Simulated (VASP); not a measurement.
## Co on the Nd site in a supercell of NdCo2

Wanted: what Co on the Nd site costs in NdCo2 and how the lattice relaxes round it. The start is a cell from a database of measured crystal structures.

Method: PBEsol, spin-polarised from a ferromagnetic start, 4f electrons in the core; plane waves and PAW (Nd_3, Co), in the first sound run; inputs show where later runs differ, in VASP 6.6.1.

### Step 1. The host crystal

It takes space group Fd-3m (No. 227, cubic). The conventional cell has a = 7.300 Å, b = 7.300 Å, c = 7.300 Å, α = 90.00°, β = 90.00°, γ = 90.00°. Nd has 12 Co at 3.03 Å and 4 Nd at 3.16 Å nearest. Nearest to Co lie 6 Co at 2.58 Å and 6 Nd at 3.03 Å. Farther neighbours are not listed.

As a file:

```
Nd Co
1.0
     0.00000    3.65000    3.65000
     3.65000    0.00000    3.65000
     3.65000    3.65000    0.00000
Nd Co
2 4
Direct
  0.75000 0.75000 0.75000
  0.50000 0.50000 0.50000
  0.12500 0.62500 0.12500
  0.12500 0.12500 0.62500
  0.62500 0.12500 0.12500
  0.12500 0.12500 0.12500
```

### Step 2. The host at zero pressure

First cell and atoms are relaxed at a raised cutoff, so that later runs start from this functional's own cell.

INCAR reads:

```
SYSTEM = NdCo2
PREC = Accurate
ENCUT = 350
EDIFF = 1E-06
NELM = 120
ISMEAR = 0
SIGMA = 0.05
LREAL = .FALSE.
ALGO = Normal
GGA = PS
NBANDS = 38
ISPIN = 2
MAGMOM = 0 0 2 2 2 2
LMAXMIX = 6
LORBIT = 11
LWAVE = .FALSE.
LCHARG = .FALSE.
KPAR = 4
IBRION = 2
NSW = 40
ISIF = 3
EDIFFG = -0.02
POTIM = 0.4
```

POSCAR reads:

```
NdCo2
1.0
    0.0000000000      3.6500000000      3.6500000000
    3.6500000000      0.0000000000      3.6500000000
    3.6500000000      3.6500000000      0.0000000000
Nd Co
2 4
Direct
    0.7500000000      0.7500000000      0.7500000000
    0.5000000000      0.5000000000      0.5000000000
    0.1250000000      0.6250000000      0.1250000000
    0.1250000000      0.1250000000      0.6250000000
    0.6250000000      0.1250000000      0.1250000000
    0.1250000000      0.1250000000      0.1250000000
```

KPOINTS reads:

```
Automatic mesh
0
Gamma
5 5 5
0 0 0
```

PAW data sets: Nd_3 and Co (PBE family, release 64).

Started as:

```
mpirun -np 4 vasp_std
```

The program printed:

```text
[banner, memory and clock lines left out]
running    4 mpi-ranks, on    1 nodes
 distrk:  each k-point on    1 cores,    4 groups
 distr:  one band on    1 cores,    1 groups

 POSCAR found type information on POSCAR NdCo
 POSCAR found :  2 types and       6 ions
|                                                                             |
|               ----> ADVICE to this user running VASP <----                  |
|                                                                             |
|     You enforced a specific xc type in the INCAR file but a different       |
|     [... a line on the potential file left out ...]
|     I HOPE YOU KNOW WHAT YOU ARE DOING!                                     |
|                                                                             |

 LDA part: xc-table for (Slater+PW92), standard interpolation
 POSCAR, INCAR and KPOINTS ok, starting setup
 FFT: planning ... GRIDC
 FFT: planning ... GRID_SOFT
 FFT: planning ... GRID
 WAVECAR not read
 entering main loop
       N       E                     dE             d eps       ncg     rms          rms(c)
DAV:   1     0.443948041217E+03    0.44395E+03   -0.19900E+04  1520   0.131E+03
DAV:   2    -0.915786480363E+01   -0.45311E+03   -0.43821E+03  1532   0.375E+02
DAV:   3    -0.497453072718E+02   -0.40587E+02   -0.37001E+02  2278   0.118E+02
DAV:   4    -0.536244569202E+02   -0.38791E+01   -0.37920E+01  2390   0.284E+01
DAV:   5    -0.537350646212E+02   -0.11061E+00   -0.11054E+00  2324   0.486E+00    0.360E+01
DAV:   6    -0.106895592831E+03   -0.53161E+02   -0.41356E+02  1912   0.218E+02    0.807E+01
DAV:   7    -0.453270399911E+02    0.61569E+02   -0.17452E+02  1764   0.102E+02    0.174E+01
DAV:   8    -0.416555351885E+02    0.36715E+01   -0.15171E+01  2218   0.256E+01    0.592E+00
DAV:   9    -0.413912750463E+02    0.26426E+00   -0.26467E+00  2320   0.879E+00    0.331E+00
DAV:  10    -0.413902252640E+02    0.10498E-02   -0.17402E-01  2456   0.281E+00    0.135E+00
[... 100 further cycles ...]
DAV: 111    -0.413565100542E+02   -0.41309E-01   -0.71016E-02  2080   0.226E+00    0.161E+00
DAV: 112    -0.413401414879E+02    0.16369E-01   -0.10217E-02  2000   0.896E-01    0.182E+00
DAV: 113    -0.413432575953E+02   -0.31161E-02   -0.32790E-04  2086   0.159E-01    0.182E+00
DAV: 114    -0.413427220264E+02    0.53557E-03   -0.27066E-05  1918   0.361E-02    0.182E+00
DAV: 115    -0.413432670770E+02   -0.54505E-03   -0.11211E-05  1722   0.299E-02    0.182E+00
DAV: 116    -0.413704258836E+02   -0.27159E-01   -0.27597E-02  2070   0.142E+00    0.123E+00
DAV: 117    -0.413787782026E+02   -0.83523E-02   -0.70522E-03  2274   0.569E-01    0.985E-01
DAV: 118    -0.413850951003E+02   -0.63169E-02   -0.51260E-03  2068   0.583E-01    0.576E-01
DAV: 119    -0.413888710411E+02   -0.37759E-02   -0.15430E-02  2136   0.101E+00    0.180E-01
DAV: 120    -0.413891615516E+02   -0.29051E-03   -0.15155E-03  2020   0.183E-01
|                                                                             |
|           W    W    AA    RRRRR   N    N  II  N    N   GGGG   !!!           |
|           W    W   A  A   R    R  NN   N  II  NN   N  G    G  !!!           |
|           W    W  A    A  R    R  N N  N  II  N N  N  G       !!!           |
|           W WW W  AAAAAA  RRRRR   N  N N  II  N  N N  G  GGG   !            |
|           WW  WW  A    A  R   R   N   NN  II  N   NN  G    G                |
|           W    W  A    A  R    R  N    N  II  N    N   GGGG   !!!           |
|                                                                             |
|     The electronic self-consistency was not achieved in the given           |
|     number of steps (NELM). The forces and other quantities evaluated       |
|     might not be reliable so examine the results carefully. If you find     |
|     spurious results, we suggest increasing NELM, if you were close to      |
|     convergence or switching to a different ALGO or adjusting the           |
|     density mixing parameters otherwise.                                    |
|                                                                             |

   1 F= -.41389162E+02 E0= -.41382810E+02  d E =-.413892E+02  mag=     2.4827
 curvature:   0.00 expect dE= 0.000E+00 dE for cont linesearch  0.000E+00
 trial: gam= 0.00000 g(F)=  0.286E-45 g(S)=  0.439E+00 ort = 0.000E+00 (trialstep = 0.100E+01)
 search vector abs. value=  0.439E+00
 bond charge predicted
       N       E                     dE             d eps       ncg     rms          rms(c)
DAV:   1    -0.492139259796E+02   -0.78251E+01   -0.10969E+02  1622   0.959E+01    0.262E+01
DAV:   2    -0.700715262810E+02   -0.20858E+02   -0.17955E+02  1816   0.144E+02    0.479E+01
DAV:   3    -0.417998497420E+02    0.28272E+02   -0.11387E+02  1876   0.813E+01    0.630E+00
DAV:   4    -0.416419038781E+02    0.15795E+00   -0.64099E+00  2316   0.131E+01    0.445E+00
DAV:   5    -0.414974365093E+02    0.14447E+00   -0.14205E+00  2580   0.841E+00    0.224E+00
DAV:   6    -0.415095803837E+02   -0.12144E-01   -0.69981E-02  2120   0.216E+00    0.152E+00
DAV:   7    -0.415223073871E+02   -0.12727E-01   -0.25641E-02  2704   0.596E-01    0.101E+00
DAV:   8    -0.415298524129E+02   -0.75450E-02   -0.26284E-02  2820   0.797E-01    0.310E-01
DAV:   9    -0.415292405268E+02    0.61189E-03   -0.16429E-03  2078   0.290E-01    0.181E-01
DAV:  10    -0.415290575709E+02    0.18296E-03   -0.28402E-04  2246   0.991E-02    0.106E-01
DAV:  11    -0.415290161067E+02    0.41464E-04   -0.74360E-05  2216   0.663E-02    0.545E-02
DAV:  12    -0.415290164777E+02   -0.37101E-06   -0.39533E-05  1742   0.469E-02    0.137E-02
DAV:  13    -0.415290162144E+02    0.26329E-06   -0.57050E-06  1450   0.128E-02
   2 F= -.41529016E+02 E0= -.41524610E+02  d E =-.139855E+00  mag=     2.1112
 trial-energy change:   -0.139855  1 .order   -0.132147   -0.438631    0.174337
 step:   0.7304(harm=  0.7156)  dis= 0.00000  next Energy=   -41.552362 (dE=-0.163E+00)
 bond charge predicted
       N       E                     dE             d eps       ncg     rms          rms(c)
DAV:   1    -0.421059193226E+02   -0.57690E+00   -0.79790E+00  1578   0.276E+01    0.716E+00
DAV:   2    -0.446059162032E+02   -0.25000E+01   -0.19435E+01  2022   0.375E+01    0.160E+01
DAV:   3    -0.415515035471E+02    0.30544E+01   -0.89892E+00  1896   0.297E+01    0.160E+00
DAV:   4    -0.415523943688E+02   -0.89082E-03   -0.53051E-01  2056   0.401E+00    0.711E-01
DAV:   5    -0.415515933349E+02    0.80103E-03   -0.32829E-02  2200   0.945E-01    0.450E-01
DAV:   6    -0.415519899026E+02   -0.39657E-03   -0.17068E-03  2018   0.266E-01    0.327E-01
DAV:   7    -0.415525770705E+02   -0.58717E-03   -0.36524E-03  2582   0.328E-01    0.117E-01
DAV:   8    -0.415527457565E+02   -0.16869E-03   -0.61259E-04  2588   0.151E-01    0.448E-02
DAV:   9    -0.415527418424E+02    0.39141E-05   -0.77237E-05  2474   0.573E-02    0.245E-02
DAV:  10    -0.415527404384E+02    0.14040E-05   -0.89892E-06  2082   0.211E-02    0.925E-03
DAV:  11    -0.415527395783E+02    0.86016E-06   -0.51655E-06  1800   0.143E-02
   3 F= -.41552740E+02 E0= -.41548455E+02  d E =-.163578E+00  mag=     2.2995
 curvature:  -0.36 expect dE=-0.731E-05 dE for cont linesearch -0.731E-05
 trial: gam=-0.00679 g(F)=  0.102E-48 g(S)=  0.205E-04 ort = 0.300E-02 (trialstep = 0.946E+00)
 search vector abs. value=  0.106E-08
 reached required accuracy - stopping structural energy minimisation
```

It took 3.4 min on 4 MPI ranks of Intel Xeon Platinum 8488C (Sapphire Rapids), shared host; peak memory 0.91 GiB.

Lines that name or quote the potential files are left out of all logs, and their timing lines are given in words.

From OUTCAR (step 2):

```text
ion  position               nearest neighbor table
   1  0.750  0.750  0.750-   3 3.03   4 3.03   5 3.03   3 3.03   5 3.03   6 3.03   4 3.03   5 3.03
                             6 3.03   3 3.03   4 3.03   6 3.03   2 3.16   2 3.16   2 3.16   2 3.16
   2  0.500  0.500  0.500-   3 3.03   4 3.03   6 3.03   4 3.03   5 3.03   6 3.03   3 3.03   5 3.03
                             6 3.03   3 3.03   4 3.03   5 3.03   1 3.16   1 3.16   1 3.16   1 3.16
   3  0.125  0.625  0.125-   6 2.58   4 2.58   4 2.58   5 2.58   6 2.58   5 2.58   1 3.03   1 3.03
                             2 3.03   1 3.03   2 3.03   2 3.03
   4  0.125  0.125  0.625-   6 2.58   3 2.58   5 2.58   6 2.58   3 2.58   5 2.58   1 3.03   2 3.03
                             2 3.03   1 3.03   2 3.03   1 3.03
   5  0.625  0.125  0.125-   6 2.58   4 2.58   3 2.58   3 2.58   4 2.58   6 2.58   1 3.03   2 3.03
                             1 3.03   2 3.03   1 3.03   2 3.03
   6  0.125  0.125  0.125-   3 2.58   4 2.58   5 2.58   4 2.58   3 2.58   5 2.58   2 3.03   1 3.03
                             2 3.03   1 3.03   2 3.03   1 3.03

  LATTYP: Found a face centered cubic cell.
 ALAT       =     7.3000000000

 Subroutine GETGRP returns: Found 48 space group operations
 (whereof 24 operations were pure point group operations)

The static configuration has the point symmetry T_d .
 The point group associated with its full space group is O_h .

 Found     10 irreducible k-points:

   k-points           NKPTS =     10   k-points in BZ     NKDIM =     10   number of bands    NBANDS=     38

   dimension x,y,z NGX =    32 NGY =   32 NGZ =   32
   dimension x,y,z NGXF=    64 NGYF=   64 NGZF=   64

   ENCUT  =  350.0 eV  25.72 Ry    5.07 a.u.   7.87  7.87  7.87*2*pi/ulx,y,z

   NELECT =      58.0000    total number of electrons

 k-points in reciprocal lattice and weights: Automatic mesh
   0.00000000  0.00000000  0.00000000       0.008
   0.20000000  0.00000000  0.00000000       0.064
   0.40000000  0.00000000  0.00000000       0.064
   0.20000000  0.20000000  0.00000000       0.048
   0.40000000  0.20000000  0.00000000       0.192
  -0.40000000  0.20000000  0.00000000       0.192
  -0.20000000  0.20000000  0.00000000       0.096
   0.40000000  0.40000000  0.00000000       0.048
  -0.40000000  0.40000000  0.00000000       0.096
  -0.40000000  0.40000000  0.20000000       0.192

 average (electrostatic) potential at core
       1 -31.1874       2 -31.1874       3 -80.3251       4 -80.3251       5 -80.3251
       6 -80.3251

 E-fermi :   7.5138

 spin component 1
 k-point     1 :       0.0000    0.0000    0.0000
  band No.  band energies     occupation
    ...
     24       6.6628      1.00000
     25       6.6628      1.00000
     26       6.7006      1.00000
     27       6.7006      1.00000
     28       6.7006      1.00000
     29       7.7269      0.00000
     30       7.7269      0.00000
     31       7.7269      0.00000
     32       8.1421      0.00000
     33       8.1421      0.00000
    ...

 k-point     2 :       0.2000    0.0000    0.0000
  band No.  band energies     occupation
    ...
     25       6.6808      1.00000
     26       6.6829      1.00000
     27       6.9056      1.00000
     28       6.9056      1.00000
     29       7.0461      1.00000
     30       7.7153      0.00000
     31       7.7267      0.00000
     32       7.7303      0.00000
     33       7.7303      0.00000
     34       8.4978      0.00000
    ...

 k-point     3 :       0.4000    0.0000    0.0000
  band No.  band energies     occupation
    ...
     25       6.6541      1.00000
     26       6.6967      1.00000
     27       6.6967      1.00000
     28       6.8334      1.00000
     29       6.8334      1.00000
     30       7.7264      0.00000
     31       8.2167      0.00000
     32       8.2167      0.00000
     33       8.3398      0.00000
     34       8.7472      0.00000
    ...

 k-point     4 :       0.2000    0.2000    0.0000
  band No.  band energies     occupation
    ...
     27       6.8419      1.00000
     28       6.9580      1.00000
     29       7.2033      1.00000
     30       7.2033      1.00000
     31       7.3305      1.00000
     32       7.9178      0.00000
     33       8.0852      0.00000
     34       8.5806      0.00000
     35       8.5806      0.00000
     36       9.8302      0.00000
    ...

 k-point     5 :       0.4000    0.2000    0.0000
  band No.  band energies     occupation
    ...
     27       6.6570      1.00000
     28       6.8146      1.00000
     29       6.8825      1.00000
     30       7.2929      1.00000
     31       7.4866      0.77887
     32       8.5665      0.00000
     33       8.6475      0.00000
     34       8.7972      0.00000
     35       9.1979      0.00000
     36       9.6411      0.00000
    ...

 k-point     6 :      -0.4000    0.2000    0.0000
  band No.  band energies     occupation
    ...
     26       6.5389      1.00000
     27       6.6339      1.00000
     28       6.7026      1.00000
     29       6.8521      1.00000
     30       7.3351      1.00000
     31       7.6997      0.00000
     32       8.5202      0.00000
     33       8.9742      0.00000
     34       9.0789      0.00000
     35       9.4573      0.00000
    ...

  Total       -0.0325729     -0.0325729     -0.0325729      0.0000000      0.0000000      0.0000000
  in kB       -0.5743485     -0.5743485     -0.5743485      0.0000000      0.0000000      0.0000000
  external PRESSURE =      -0.5743485 kB  Pullay stress =       0.0000000 kB

  energy-cutoff  :      350.00
  volume of cell :       90.86
      direct lattice vectors                 reciprocal lattice vectors
     0.000000000  3.568237961  3.568237961    -0.140125184  0.140125184  0.140125184
     3.568237961  0.000000000  3.568237961     0.140125184 -0.140125184  0.140125184
     3.568237961  3.568237961 -0.000000000     0.140125184  0.140125184 -0.140125184

 POSITION                                       TOTAL-FORCE (eV/Angst)
 -----------------------------------------------------------------------------------
      5.35236      5.35236      5.35236        -0.000000     -0.000000     -0.000000
      3.56824      3.56824      3.56824         0.000000      0.000000      0.000000
      2.67618      0.89206      2.67618        -0.000000     -0.000000      0.000000
      2.67618      2.67618      0.89206        -0.000000     -0.000000     -0.000000
      0.89206      2.67618      2.67618        -0.000000     -0.000000     -0.000000
      0.89206      0.89206      0.89206        -0.000000     -0.000000      0.000000
 -----------------------------------------------------------------------------------
    total drift:                                0.000000      0.000000      0.000000

  FREE ENERGIE OF THE ION-ELECTRON SYSTEM (eV)
  ---------------------------------------------------
  free  energy   TOTEN  =       -41.5527395783 eV

  energy  without entropy=      -41.5441713360  energy(sigma->0) =      -41.54845546

 reached required accuracy - stopping structural energy minimisation

 total charge
# of ion       s       p       d       tot
------------------------------------------
    1        2.160   5.820   1.235   9.214
    2        2.160   5.820   1.235   9.214
    3        0.510   0.419   7.315   8.245
    4        0.510   0.419   7.315   8.245
    5        0.510   0.419   7.315   8.245
    6        0.510   0.419   7.315   8.245
--------------------------------------------------
tot          6.360  13.318  31.731  51.409

 magnetization (x)
# of ion       s       p       d       tot
------------------------------------------
    1       -0.010  -0.013  -0.118  -0.141
    2       -0.010  -0.013  -0.118  -0.141
    3       -0.005  -0.020   0.724   0.699
    4       -0.005  -0.020   0.724   0.699
    5       -0.005  -0.020   0.724   0.699
    6       -0.005  -0.020   0.724   0.699
--------------------------------------------------
tot         -0.040  -0.106   2.661   2.515

[... 6 further parts left out ...]
```

The data set Nd_3 holds the 4f electrons frozen in the core, so no f bands or f moments appear. The magnetic state follows from one typed start and may not be the lowest. The k-mesh is coarse for a metal. LASPH is off, so gradient terms of the non-spherical density inside the spheres are left out; for open d or f shells this can shift gaps and moments. The PAW data sets were made with PBE, which is usual practice but a small mismatch for other functionals. The run keeps the 48 symmetry operations of its start, so it cannot find a distortion of lower symmetry.

The steps of the relaxation:

| step | energy less that of the first step (eV) | largest force (eV/Å) | pressure (GPa) | volume (Å³) |
| --- | --- | --- | --- | --- |
| 1 | 0.0000 | 0.0000 | -7.85 | 97.25 |
| 2 | -0.1399 | 0.0000 | 3.43 | 88.58 |
| 3 | -0.1636 | 0.0000 | -0.06 | 90.86 |

| conventional cell, symmetrised | before | after | change |
| --- | --- | --- | --- |
| a (Å) | 7.300 | 7.136 | -2.2 % |
| b (Å) | 7.300 | 7.136 | -2.2 % |
| c (Å) | 7.300 | 7.136 | -2.2 % |
| volume (Å³/atom) | 16.21 | 15.14 | -6.6 % |

The relaxed structure:

```xyz
6
Lattice="0.0000 3.5682 3.5682 3.5682 0.0000 3.5682 3.5682 3.5682 0.0000" Properties=species:S:1:pos:R:3 pbc="T T T"
Nd    5.3524    5.3524    5.3524
Nd    3.5682    3.5682    3.5682
Co    2.6762    0.8921    2.6762
Co    2.6762    2.6762    0.8921
Co    0.8921    2.6762    2.6762
Co    0.8921    0.8921    0.8921
```

Numbers from this step:

```
electronic cycles                                 : 144
electrons                                         : 58
free energy (TOTEN)                               : -41.55 eV
energy at zero smearing                           : -41.55 eV
Fermi energy                                      : 7.514 eV
moment of the cell, from the last line of the log : 2.300 μB
labelled metallic, from the levels on this mesh   : yes
```

Spin moment in the PAW sphere by atom:

| atom | spin moment in the PAW sphere (μB) |
| --- | --- |
| Nd1 | -0.141 |
| Nd2 | -0.141 |
| Co3 | 0.699 |
| Co4 | 0.699 |
| Co5 | 0.699 |
| Co6 | 0.699 |

The run ended after 3 ionic steps, 0.164 eV below its first step, once forces and stress met EDIFFG = -0.02.

(Part 1 of 5 ends here.)

[Lines on the potential files, build, host, timing and source positions are cut from VASP's logs without a mark.]

[Logs are printed without paths, hosts, clocks, repeated set-up lines and the standing remarks that a program may print on its own settings, such as how far it seeks lower states.]

[Hosts, paths, dates, database ids (printed as entryN), source tags and the programs' standing remarks are cut or masked in the printed files.]

[In band tables of VASP the shares of atoms and orbitals are scaled to a sum of 1 inside the atoms' spheres.]

[Runs that stopped without an error message from VASP are left out.]
